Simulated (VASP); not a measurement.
# CuTe under strain, part 2 of 4

Aim: follow the pressure of CuTe through compression, expansion and shear. All runs use r2SCAN. Left out of this account: 1 further run (fields: a reference on another mesh). The start is a cell from a database of measured crystal structures.

VASP 6.6.1; r2SCAN, no spin polarisation; plane waves and PAW (Cu, Te).

Still holding for the runs below: This run has no spin polarisation, although Cu can carry a moment. The k-mesh is coarse for a metal. Spin-orbit coupling is off here; with elements this heavy it splits and shifts levels by tenths of an eV or more.

So far, pressure (GPa): step 2 (bands, cell as listed) -0.412.

## 3. Bands, volume times 1.04

The cell is expanded evenly, with fractional positions held.

Input file INCAR:

```
SYSTEM = CuTe
PREC = Accurate
ENCUT = 400
EDIFF = 1E-06
NELM = 100
ISMEAR = -1
SIGMA = 0.05
LREAL = .FALSE.
ALGO = Normal
METAGGA = R2SCAN
LASPH = .TRUE.
NBANDS = 31
LORBIT = 11
LWAVE = .FALSE.
LCHARG = .FALSE.
KPAR = 4
```

Input file POSCAR:

```
CuTe
1.0
    3.1965179191      0.0000000000      0.0000000000
    0.0000000000      4.1458482804      0.0000000000
    0.0000000000      0.0000000000      7.0475368130
Cu Te
2 2
Direct
    0.0000000000      0.5000000000      0.4527000000
    0.5000000000      0.0000000000      0.5473000000
    0.0000000000      0.0000000000      0.2213000000
    0.5000000000      0.5000000000      0.7787000000
```

Input file KPOINTS:

```
Automatic mesh
0
Gamma
10 7 5
0 0 0
```

Input file KPOINTS_OPT:

```
Line mode
16
Line-mode
Reciprocal
  0.00000000   0.00000000   0.00000000 GAMMA
  0.50000000   0.00000000   0.00000000 X

  0.50000000   0.00000000   0.00000000 X
  0.50000000   0.50000000   0.00000000 S

  0.50000000   0.50000000   0.00000000 S
  0.00000000   0.50000000   0.00000000 Y

  0.00000000   0.50000000   0.00000000 Y
  0.00000000   0.00000000   0.00000000 GAMMA

  0.00000000   0.00000000   0.00000000 GAMMA
  0.00000000   0.00000000   0.50000000 Z

  0.00000000   0.00000000   0.50000000 Z
  0.50000000   0.00000000   0.50000000 U

  0.50000000   0.00000000   0.50000000 U
  0.50000000   0.50000000   0.50000000 R

  0.50000000   0.50000000   0.50000000 R
  0.00000000   0.50000000   0.50000000 T

  0.00000000   0.50000000   0.50000000 T
  0.00000000   0.00000000   0.50000000 Z

  0.00000000   0.50000000   0.00000000 Y
  0.00000000   0.50000000   0.50000000 T

  0.50000000   0.00000000   0.50000000 U
  0.50000000   0.00000000   0.00000000 X

  0.50000000   0.50000000   0.00000000 S
  0.50000000   0.50000000   0.50000000 R
```

Potentials, in the order of the species: Cu and Te (PBE family, release 64).

The run is started by

```sh
$ mpirun -np 4 vasp_std
```

The log of the run:

```text
[banner, memory and clock lines left out]
running    4 mpi-ranks, on    1 nodes
 distrk:  each k-point on    1 cores,    4 groups
 distr:  one band on    1 cores,    1 groups

 POSCAR found type information on POSCAR CuTe
 POSCAR found :  2 types and       4 ions
 [... a notice as in an earlier step ...]

 LDA part: xc-table for (None), standard interpolation
 POSCAR, INCAR and KPOINTS ok, starting setup
 FFT: planning ... GRIDC
 FFT: planning ... GRID_SOFT
 FFT: planning ... GRID
 WAVECAR not read
 entering main loop
       N       E                     dE             d eps       ncg     rms          rms(c)
DAV:   1     0.165145774801E+03    0.16515E+03   -0.11785E+04  4472   0.104E+03
DAV:   2    -0.600833681610E+02   -0.22523E+03   -0.20694E+03  4667   0.249E+02
DAV:   3    -0.787675384851E+02   -0.18684E+02   -0.17896E+02  5656   0.892E+01
DAV:   4    -0.793881677979E+02   -0.62063E+00   -0.61892E+00  5837   0.152E+01
DAV:   5    -0.794111971494E+02   -0.23029E-01   -0.23026E-01  6298   0.283E+00    0.136E+01
DAV:   6    -0.749634068554E+02    0.44478E+01   -0.24473E+01  5601   0.112E+02    0.110E+01
DAV:   7    -0.726811169767E+02    0.22823E+01   -0.53459E+00  5845   0.595E+01    0.423E+00
DAV:   8    -0.728342414313E+02   -0.15312E+00   -0.11075E+00  6267   0.251E+01    0.292E+00
DAV:   9    -0.727067899054E+02    0.12745E+00   -0.42398E-01  6215   0.163E+01    0.764E-01
DAV:  10    -0.727184847440E+02   -0.11695E-01   -0.48295E-02  6906   0.515E+00    0.649E-01
DAV:  11    -0.727114661215E+02    0.70186E-02   -0.15852E-02  6096   0.321E+00    0.176E-01
DAV:  12    -0.727116953573E+02   -0.22924E-03   -0.19272E-03  5720   0.250E-01    0.671E-02
DAV:  13    -0.727116822877E+02    0.13070E-04   -0.68412E-05  7110   0.940E-02    0.391E-02
DAV:  14    -0.727116570933E+02    0.25194E-04   -0.40923E-05  5999   0.178E-01    0.171E-02
DAV:  15    -0.727116578176E+02   -0.72431E-06   -0.13217E-05  7047   0.234E-02    0.864E-03
DAV:  16    -0.727116572121E+02    0.60556E-06   -0.74549E-07  3100   0.206E-02
   1 F= -.72711657E+02 E0= -.72701454E+02  d E =-.204074E-01
 Start KPOINTS_OPT (optional k-point list driver)
k-point batch [1-72\192]
       N       E                     dE             ncg
DAV:   1     0.227784792304E+05   -0.24134E+05     4464
DAV:   2     0.647182122962E+04   -0.16307E+05     4681
DAV:   3     0.499992475997E+04   -0.14719E+04     5515
DAV:   4     0.494870059107E+04   -0.51224E+02     5831
DAV:   5     0.494691399432E+04   -0.17866E+01     6268
DAV:   6     0.494686562561E+04   -0.48369E-01     6083
DAV:   7     0.494686396993E+04   -0.16557E-02     6345
DAV:   8     0.494686396124E+04   -0.86881E-05     4568
DAV:   9     0.494686396061E+04   -0.62654E-06     3499
[...]
k-point batch [145-192\192]
       N       E                     dE             ncg
DAV:   1     0.281976438347E+05   -0.31253E+05     2976
DAV:   2     0.174244020449E+05   -0.10773E+05     3137
DAV:   3     0.165021729273E+05   -0.92223E+03     3697
DAV:   4     0.164713628327E+05   -0.30810E+02     3899
DAV:   5     0.164703489030E+05   -0.10139E+01     4297
DAV:   6     0.164703276733E+05   -0.21230E-01     4087
DAV:   7     0.164703272929E+05   -0.38044E-03     4234
DAV:   8     0.164703272892E+05   -0.36859E-05     2898
DAV:   9     0.164703272888E+05   -0.38998E-06     2411
```

Elapsed: 3.7 min, on 4 MPI ranks of Intel Xeon Platinum 8375C at 2.90GHz (Ice Lake), shared host; peak memory 1.2 GiB; 14 min of CPU time.

From OUTCAR (step 3):

```text
  LATTYP: Found a simple orthorhombic cell.
 ALAT       =     3.1965179191
 B/A-ratio  =     1.2969889065
 C/A-ratio  =     2.2047543581

 Found     72 irreducible k-points:

   ENCUT  =  400.0 eV  29.40 Ry    5.42 a.u.   5.21  6.76 11.49*2*pi/ulx,y,z

   NELECT =      34.0000    total number of electrons

 E-fermi :   5.8355

 k-point     1 :       0.0000    0.0000    0.0000
  band No.  band energies     occupation
    ...
     11       3.4352      2.00000
     12       3.5993      2.00000
     13       3.7155      2.00000
     14       4.0821      2.00000
     15       4.9540      2.00000
     16       6.0925      0.01164
     17       7.7733      0.00000
     18       7.7890      0.00000
     19       8.6341      0.00000
     20       9.1165      0.00000
    ...

 k-point     2 :       0.1000    0.0000    0.0000
  band No.  band energies     occupation
    ...
     11       3.4166      2.00000
     12       3.5317      2.00000
     13       3.6320      2.00000
     14       4.2933      2.00000
     15       5.0776      2.00000
     16       6.1502      0.00369
     17       6.6314      0.00000
     18       7.6979      0.00000
     19       8.0897      0.00000
     20       8.7475      0.00000
    ...

  Total       -0.6051053     -2.3637409     -2.0247896      0.0000000      0.0000000      0.0000000
  in kB      -10.3803896    -40.5492241    -34.7346230      0.0000000      0.0000000      0.0000000
  external PRESSURE =     -28.5547456 kB  Pullay stress =       0.0000000 kB

  energy-cutoff  :      400.00
  volume of cell :       93.40
      direct lattice vectors                 reciprocal lattice vectors
     3.196517919  0.000000000  0.000000000     0.312840417  0.000000000  0.000000000
     0.000000000  4.145848280  0.000000000     0.000000000  0.241205161  0.000000000
     0.000000000  0.000000000  7.047536813     0.000000000  0.000000000  0.141893548

 POSITION                                       TOTAL-FORCE (eV/Angst)
 -----------------------------------------------------------------------------------
      0.00000      2.07292      3.19042         0.000000      0.000000      0.104328
      1.59826      0.00000      3.85712         0.000000      0.000000     -0.104328
      0.00000      0.00000      1.55962         0.000000      0.000000      0.648700
      1.59826      2.07292      5.48792         0.000000      0.000000     -0.648700
 -----------------------------------------------------------------------------------
    total drift:                                0.000000      0.000000     -0.000000

  FREE ENERGIE OF THE ION-ELECTRON SYSTEM (eV)
  ---------------------------------------------------
  free  energy   TOTEN  =       -72.7116572121 eV

  energy  without entropy=      -72.6912497895  energy(sigma->0) =      -72.70145350

 total charge
# of ion       s       p       d       tot
------------------------------------------
    1        0.376   0.333   9.241   9.950
    2        0.376   0.333   9.241   9.950
    3        1.402   1.906   0.050   3.358
    4        1.402   1.906   0.050   3.358
--------------------------------------------------
tot          3.555   4.478  18.583  26.616

[... 5 parts as in an earlier step ...]

[... 6 further parts left out ...]
```

Numbers from this step:

| Quantity | Value |
| --- | --- |
| SCF cycles | 16 |
| free energy (TOTEN) | -72.7117 eV |
| energy at zero smearing | -72.7015 eV |
| Fermi energy | 5.835 eV |
| pressure | -2.855 GPa |

The electronic bands at the labelled points (eV, zero at the Fermi level; # counts the bands kept):

| point | #11 | #12 | #13 | #14 | #15 | #16 | #17 | #18 |
| --- | --- | --- | --- | --- | --- | --- | --- | --- |
| Γ | -2.12 | -1.75 | -0.88 | 0.26 | 1.94 | 1.95 | 2.80 | 3.28 |
| 0.53 of the way | -2.09 | -1.84 | -1.03 | -0.82 | -0.21 | 0.60 | 2.81 | 3.47 |
| X | -2.22 | -2.22 | -1.23 | -1.23 | 0.48 | 0.48 | 3.48 | 3.48 |
| 0.53 of the way | -2.21 | -2.21 | -1.28 | -1.28 | -1.01 | -1.01 | 3.10 | 3.10 |
| S | -2.00 | -2.00 | -1.64 | -1.64 | -1.49 | -1.49 | 2.63 | 2.63 |
| 0.53 of the way | -2.20 | -2.20 | -1.80 | -1.80 | -0.59 | -0.59 | 4.40 | 4.40 |
| Y | -2.21 | -2.21 | -2.04 | -2.04 | 3.01 | 3.01 | 4.42 | 4.42 |
| 0.47 of the way | -2.38 | -1.93 | -1.67 | -1.41 | 2.39 | 3.27 | 3.61 | 3.65 |
| Γ | -2.12 | -1.75 | -0.88 | 0.26 | 1.94 | 1.95 | 2.80 | 3.28 |
| 0.47 of the way | -2.05 | -1.75 | -1.40 | -0.03 | 2.05 | 2.53 | 3.06 | 3.11 |
| Z | -1.94 | -1.90 | -1.75 | -0.38 | 2.27 | 2.82 | 2.87 | 3.52 |
| 0.53 of the way | -2.09 | -1.69 | -1.20 | -1.09 | -0.56 | 0.08 | 3.70 | 4.00 |
| U | -2.14 | -2.14 | -0.59 | -0.59 | 0.49 | 0.49 | 1.94 | 1.94 |
| 0.53 of the way | -2.20 | -2.20 | -1.23 | -1.23 | -0.65 | -0.65 | 2.74 | 2.74 |
| R | -2.07 | -2.07 | -1.76 | -1.76 | -1.40 | -1.40 | 3.82 | 3.82 |
| 0.53 of the way | -2.25 | -2.25 | -1.37 | -1.37 | -0.42 | -0.42 | 2.70 | 2.70 |
| T | -2.21 | -2.21 | -1.63 | -1.63 | 2.03 | 2.03 | 3.02 | 3.02 |
| 0.47 of the way | -2.37 | -1.93 | -1.87 | -1.20 | 2.65 | 2.88 | 2.96 | 3.15 |
| Z | -1.94 | -1.90 | -1.75 | -0.38 | 2.27 | 2.82 | 2.87 | 3.52 |
| jump to Y | -2.21 | -2.21 | -2.04 | -2.04 | 3.01 | 3.01 | 4.42 | 4.42 |
| 0.53 of the way | -2.21 | -2.21 | -1.87 | -1.87 | 2.91 | 2.91 | 3.02 | 3.02 |
| T | -2.21 | -2.21 | -1.63 | -1.63 | 2.03 | 2.03 | 3.02 | 3.02 |
| jump to U | -2.14 | -2.14 | -0.59 | -0.59 | 0.49 | 0.49 | 1.94 | 1.94 |
| 0.53 of the way | -2.18 | -2.18 | -1.00 | -1.00 | 0.48 | 0.48 | 2.76 | 2.76 |
| X | -2.22 | -2.22 | -1.23 | -1.23 | 0.48 | 0.48 | 3.48 | 3.48 |
| jump to S | -2.00 | -2.00 | -1.64 | -1.64 | -1.49 | -1.49 | 2.63 | 2.63 |

Of the projections kept (Cu, Te), the largest for each band there; the rest of the weight can lie on other orbitals:

```
point      #11      #12      #13      #14      #15      #16      #17      #18
    Γ  Cu 0.82  Cu 1.00  Te 0.53  Te 0.52  Te 0.89  Te 0.54  Cu 0.78  Te 0.90
    X  Cu 0.96  Cu 0.96  Cu 0.81  Cu 0.81  Te 0.58  Te 0.58  Te 0.59  Te 0.59
    S  Cu 0.95  Cu 0.95  Cu 0.86  Cu 0.86  Cu 0.66  Cu 0.66  Cu 0.58  Cu 0.58
    Y  Cu 1.00  Cu 1.00  Cu 0.95  Cu 0.95  Te 0.91  Te 0.91  Te 0.55  Te 0.55
    Γ  Cu 0.82  Cu 1.00  Te 0.53  Te 0.52  Te 0.89  Te 0.54  Cu 0.78  Te 0.90
    Z  Cu 0.70  Cu 0.84  Cu 1.00  Cu 0.54  Te 0.87  Te 0.90  Cu 0.80  Te 0.58
```

Force by atom:

```
atom  x (eV/Å)  y (eV/Å)  z (eV/Å)   size
 Cu1     0.000     0.000     0.104  0.104
 Cu2     0.000     0.000    -0.104  0.104
 Te3     0.000     0.000     0.649  0.649
 Te4     0.000     0.000    -0.649  0.649
```

 The pressure is -2.86 GPa.

For the pressure, step 2 gave -0.412 GPa; this run, with cell volume +4.0 %, gives -2.86 GPa.

## 4. Bands, volume times 1.08

The cell is expanded evenly, with fractional positions held.

INCAR is that of step 3.

Input file POSCAR:

```
CuTe
1.0
    3.2369844671      0.0000000000      0.0000000000
    0.0000000000      4.1983329443      0.0000000000
    0.0000000000      0.0000000000      7.1367556110
Cu Te
2 2
Direct
    0.0000000000      0.5000000000      0.4527000000
    0.5000000000      0.0000000000      0.5473000000
    0.0000000000      0.0000000000      0.2213000000
    0.5000000000      0.5000000000      0.7787000000
```

KPOINTS is that of step 3.

KPOINTS_OPT is that of step 3.

The run is started by

```sh
$ mpirun -np 4 vasp_std
```

The log of the run:

```text
[... set-up lines as in an earlier step ...]
 entering main loop
       N       E                     dE             d eps       ncg     rms          rms(c)
DAV:   1     0.163928072565E+03    0.16393E+03   -0.11677E+04  4464   0.103E+03
DAV:   2    -0.603829042087E+02   -0.22431E+03   -0.20604E+03  4681   0.246E+02
DAV:   3    -0.787297992147E+02   -0.18347E+02   -0.17549E+02  5619   0.881E+01
DAV:   4    -0.793491382479E+02   -0.61934E+00   -0.61772E+00  5847   0.151E+01
DAV:   5    -0.793691310950E+02   -0.19993E-01   -0.19991E-01  6404   0.260E+00    0.131E+01
DAV:   6    -0.749375786931E+02    0.44316E+01   -0.24903E+01  5564   0.112E+02    0.109E+01
DAV:   7    -0.726012895201E+02    0.23363E+01   -0.53920E+00  5838   0.582E+01    0.409E+00
DAV:   8    -0.727565946847E+02   -0.15531E+00   -0.12061E+00  6201   0.263E+01    0.299E+00
DAV:   9    -0.726215916952E+02    0.13500E+00   -0.41844E-01  6344   0.157E+01    0.787E-01
DAV:  10    -0.726378137172E+02   -0.16222E-01   -0.48975E-02  6914   0.502E+00    0.770E-01
DAV:  11    -0.726271792365E+02    0.10634E-01   -0.23054E-02  5936   0.403E+00    0.129E-01
DAV:  12    -0.726275866837E+02   -0.40745E-03   -0.29727E-03  7129   0.380E-01    0.919E-02
DAV:  13    -0.726275941407E+02   -0.74570E-05   -0.70227E-05  7003   0.882E-02    0.640E-02
DAV:  14    -0.726276115228E+02   -0.17382E-04   -0.19646E-05  6045   0.121E-01    0.519E-02
DAV:  15    -0.726275930137E+02    0.18509E-04   -0.32955E-05  5944   0.162E-01    0.313E-02
DAV:  16    -0.726275933247E+02   -0.31091E-06   -0.66740E-06  6980   0.183E-02
   1 F= -.72627593E+02 E0= -.72616729E+02  d E =-.217284E-01
 Start KPOINTS_OPT (optional k-point list driver)
k-point batch [1-72\192]
       N       E                     dE             ncg
DAV:   1     0.218677864048E+05   -0.23891E+05     4471
DAV:   2     0.565936651082E+04   -0.16208E+05     4688
DAV:   3     0.423506307089E+04   -0.14243E+04     5583
DAV:   4     0.418582250577E+04   -0.49241E+02     5852
DAV:   5     0.418416563959E+04   -0.16569E+01     6317
DAV:   6     0.418411786253E+04   -0.47777E-01     6119
DAV:   7     0.418411688975E+04   -0.97279E-03     6342
DAV:   8     0.418411688160E+04   -0.81518E-05     4618
DAV:   9     0.418411688094E+04   -0.65337E-06     3527
[...]
k-point batch [145-192\192]
       N       E                     dE             ncg
DAV:   1     0.276363149264E+05   -0.31617E+05     2983
DAV:   2     0.168857461661E+05   -0.10751E+05     3137
DAV:   3     0.159654486673E+05   -0.92030E+03     3713
DAV:   4     0.159344225413E+05   -0.31026E+02     3854
DAV:   5     0.159333855621E+05   -0.10370E+01     4291
DAV:   6     0.159333566428E+05   -0.28919E-01     4097
DAV:   7     0.159333563079E+05   -0.33492E-03     4298
DAV:   8     0.159333563037E+05   -0.41770E-05     2954
DAV:   9     0.159333563033E+05   -0.43815E-06     2457
```

Elapsed: 3.9 min, on 4 MPI ranks; peak memory 1.3 GiB; 15 min of CPU time.

From OUTCAR (step 4):

```text
  LATTYP: Found a simple orthorhombic cell.
 ALAT       =     3.2369844671
 B/A-ratio  =     1.2969889065
 C/A-ratio  =     2.2047543581

 Found     72 irreducible k-points:

   ENCUT  =  400.0 eV  29.40 Ry    5.42 a.u.   5.28  6.85 11.64*2*pi/ulx,y,z

   NELECT =      34.0000    total number of electrons

 E-fermi :   5.3730

 k-point     1 :       0.0000    0.0000    0.0000
  band No.  band energies     occupation
    ...
     11       3.1125      2.00000
     12       3.2652      2.00000
     13       3.3916      2.00000
     14       3.7206      2.00000
     15       4.5421      2.00000
     16       5.6222      0.01361
     17       7.2441      0.00000
     18       7.2683      0.00000
     19       8.1750      0.00000
     20       8.4841      0.00000
    ...

 k-point     2 :       0.1000    0.0000    0.0000
  band No.  band energies     occupation
    ...
     11       3.0949      2.00000
     12       3.2145      2.00000
     13       3.2958      2.00000
     14       3.9244      2.00000
     15       4.6579      2.00000
     16       5.6762      0.00464
     17       6.1566      0.00000
     18       7.1215      0.00000
     19       7.5868      0.00000
     20       8.2863      0.00000
    ...

  Total       -1.8582268     -3.7407098     -3.3940122      0.0000000      0.0000000      0.0000000
  in kB      -30.6966497    -61.7939962    -56.0667868      0.0000000      0.0000000      0.0000000
  external PRESSURE =     -49.5191442 kB  Pullay stress =       0.0000000 kB

  energy-cutoff  :      400.00
  volume of cell :       96.99
      direct lattice vectors                 reciprocal lattice vectors
     3.236984467  0.000000000  0.000000000     0.308929502  0.000000000  0.000000000
     0.000000000  4.198332944  0.000000000     0.000000000  0.238189780  0.000000000
     0.000000000  0.000000000  7.136755611     0.000000000  0.000000000  0.140119692

 POSITION                                       TOTAL-FORCE (eV/Angst)
 -----------------------------------------------------------------------------------
      0.00000      2.09917      3.23081         0.000000      0.000000      0.111618
      1.61849      0.00000      3.90595         0.000000      0.000000     -0.111618
      0.00000      0.00000      1.57936         0.000000      0.000000      0.908309
      1.61849      2.09917      5.55739         0.000000      0.000000     -0.908309
 -----------------------------------------------------------------------------------
    total drift:                                0.000000      0.000000     -0.000000

  FREE ENERGIE OF THE ION-ELECTRON SYSTEM (eV)
  ---------------------------------------------------
  free  energy   TOTEN  =       -72.6275933247 eV

  energy  without entropy=      -72.6058649502  energy(sigma->0) =      -72.61672914

 total charge
# of ion       s       p       d       tot
------------------------------------------
    1        0.364   0.308   9.242   9.914
    2        0.364   0.308   9.242   9.914
    3        1.402   1.893   0.045   3.340
    4        1.402   1.893   0.045   3.340
--------------------------------------------------
tot          3.532   4.402  18.574  26.508

[... 5 parts as in an earlier step ...]

[... 6 further parts left out ...]
```

Numbers from this step:

```
free energy (TOTEN)     : -72.6276 eV
energy at zero smearing : -72.6167 eV
Fermi energy            : 5.373 eV
pressure                : -4.952 GPa
```

Electronic bands along the path, in eV, zero at the Fermi level; # counts the bands kept:

```
          point    #11    #12    #13    #14    #15    #16   #17   #18
              Γ  -1.98  -1.65  -0.83   0.25   1.87   1.90  2.80  3.11
0.53 of the way  -1.97  -1.74  -0.99  -0.76  -0.20   0.57  2.74  3.50
              X  -2.09  -2.09  -1.14  -1.14   0.45   0.45  3.43  3.43
0.53 of the way  -2.09  -2.09  -1.20  -1.20  -0.94  -0.94  3.09  3.09
              S  -1.89  -1.89  -1.54  -1.54  -1.38  -1.38  2.69  2.69
0.53 of the way  -2.07  -2.07  -1.68  -1.68  -0.57  -0.57  4.28  4.28
              Y  -2.08  -2.08  -1.91  -1.91   2.86   2.86  4.28  4.28
0.53 of the way  -2.24  -1.79  -1.36  -1.15   2.20   3.11  3.33  3.48
              Γ  -1.98  -1.65  -0.83   0.25   1.87   1.90  2.80  3.11
0.53 of the way  -1.90  -1.65  -1.42  -0.08   2.01   2.59  2.91  3.12
              Z  -1.81  -1.78  -1.65  -0.34   2.19   2.69  2.86  3.54
0.47 of the way  -1.99  -1.47  -1.04  -0.70  -0.68   0.00  3.48  3.98
              U  -2.02  -2.02  -0.56  -0.56   0.47   0.47  1.99  1.99
0.47 of the way  -2.06  -2.06  -1.05  -1.05  -0.45  -0.45  2.60  2.60
              R  -1.95  -1.95  -1.63  -1.63  -1.33  -1.33  3.80  3.80
0.53 of the way  -2.12  -2.12  -1.30  -1.30  -0.40  -0.40  2.70  2.70
              T  -2.08  -2.08  -1.53  -1.53   2.04   2.04  2.87  2.87
0.47 of the way  -2.23  -1.82  -1.75  -1.11   2.53   2.81  2.87  3.09
              Z  -1.81  -1.78  -1.65  -0.34   2.19   2.69  2.86  3.54
      jump to Y  -2.08  -2.08  -1.91  -1.91   2.86   2.86  4.28  4.28
0.47 of the way  -2.08  -2.08  -1.79  -1.79   2.87   2.87  3.09  3.09
              T  -2.08  -2.08  -1.53  -1.53   2.04   2.04  2.87  2.87
      jump to U  -2.02  -2.02  -0.56  -0.56   0.47   0.47  1.99  1.99
0.47 of the way  -2.05  -2.05  -0.87  -0.87   0.46   0.46  2.61  2.61
              X  -2.09  -2.09  -1.14  -1.14   0.45   0.45  3.43  3.43
      jump to S  -1.89  -1.89  -1.54  -1.54  -1.38  -1.38  2.69  2.69
```

Of the projections kept (Cu, Te), the largest for each band there; the rest of the weight can lie on other orbitals:

| point | #11 | #12 | #13 | #14 | #15 | #16 | #17 | #18 |
| --- | --- | --- | --- | --- | --- | --- | --- | --- |
| Γ | Cu 0.82 | Cu 1.00 | Te 0.52 | Te 0.52 | Te 0.90 | Te 0.54 | Cu 0.79 | Te 0.91 |
| X | Cu 0.96 | Cu 0.96 | Cu 0.81 | Cu 0.81 | Te 0.58 | Te 0.58 | Te 0.59 | Te 0.59 |
| S | Cu 0.95 | Cu 0.95 | Cu 0.86 | Cu 0.86 | Cu 0.66 | Cu 0.66 | Cu 0.58 | Cu 0.58 |
| Y | Cu 1.00 | Cu 1.00 | Cu 0.95 | Cu 0.95 | Te 0.92 | Te 0.92 | Te 0.55 | Te 0.55 |
| Γ | Cu 0.82 | Cu 1.00 | Te 0.52 | Te 0.52 | Te 0.90 | Te 0.54 | Cu 0.79 | Te 0.91 |
| Z | Cu 0.70 | Cu 0.84 | Cu 1.00 | Cu 0.55 | Te 0.88 | Te 0.90 | Cu 0.81 | Te 0.60 |

Force by atom:

```csv
atom,x (eV/Å),y (eV/Å),z (eV/Å),size
Cu1,0.000,0.000,0.112,0.112
Cu2,0.000,0.000,-0.112,0.112
Te3,0.000,0.000,0.908,0.908
Te4,0.000,0.000,-0.908,0.908
```

 The pressure is -4.95 GPa.

For the pressure, step 2 gave -0.412 GPa; this run, with cell volume +8.0 %, gives -4.95 GPa.

(Part 2 of 4 ends here.)

[Lines on the potential files, build, host, timing and source positions are cut from VASP's logs without a mark.]

[Logs are printed without paths, hosts, clocks, repeated set-up lines and the standing remarks that a program may print on its own settings, such as how far it seeks lower states.]

[Hosts, paths, dates, database ids (printed as entryN), source tags and the programs' standing remarks are cut or masked in the printed files.]

[A measured line is paired with the nearest computed mode of its activity, which favours agreement.]

[In band tables of VASP the shares of atoms and orbitals are scaled to a sum of 1 inside the atoms' spheres.]
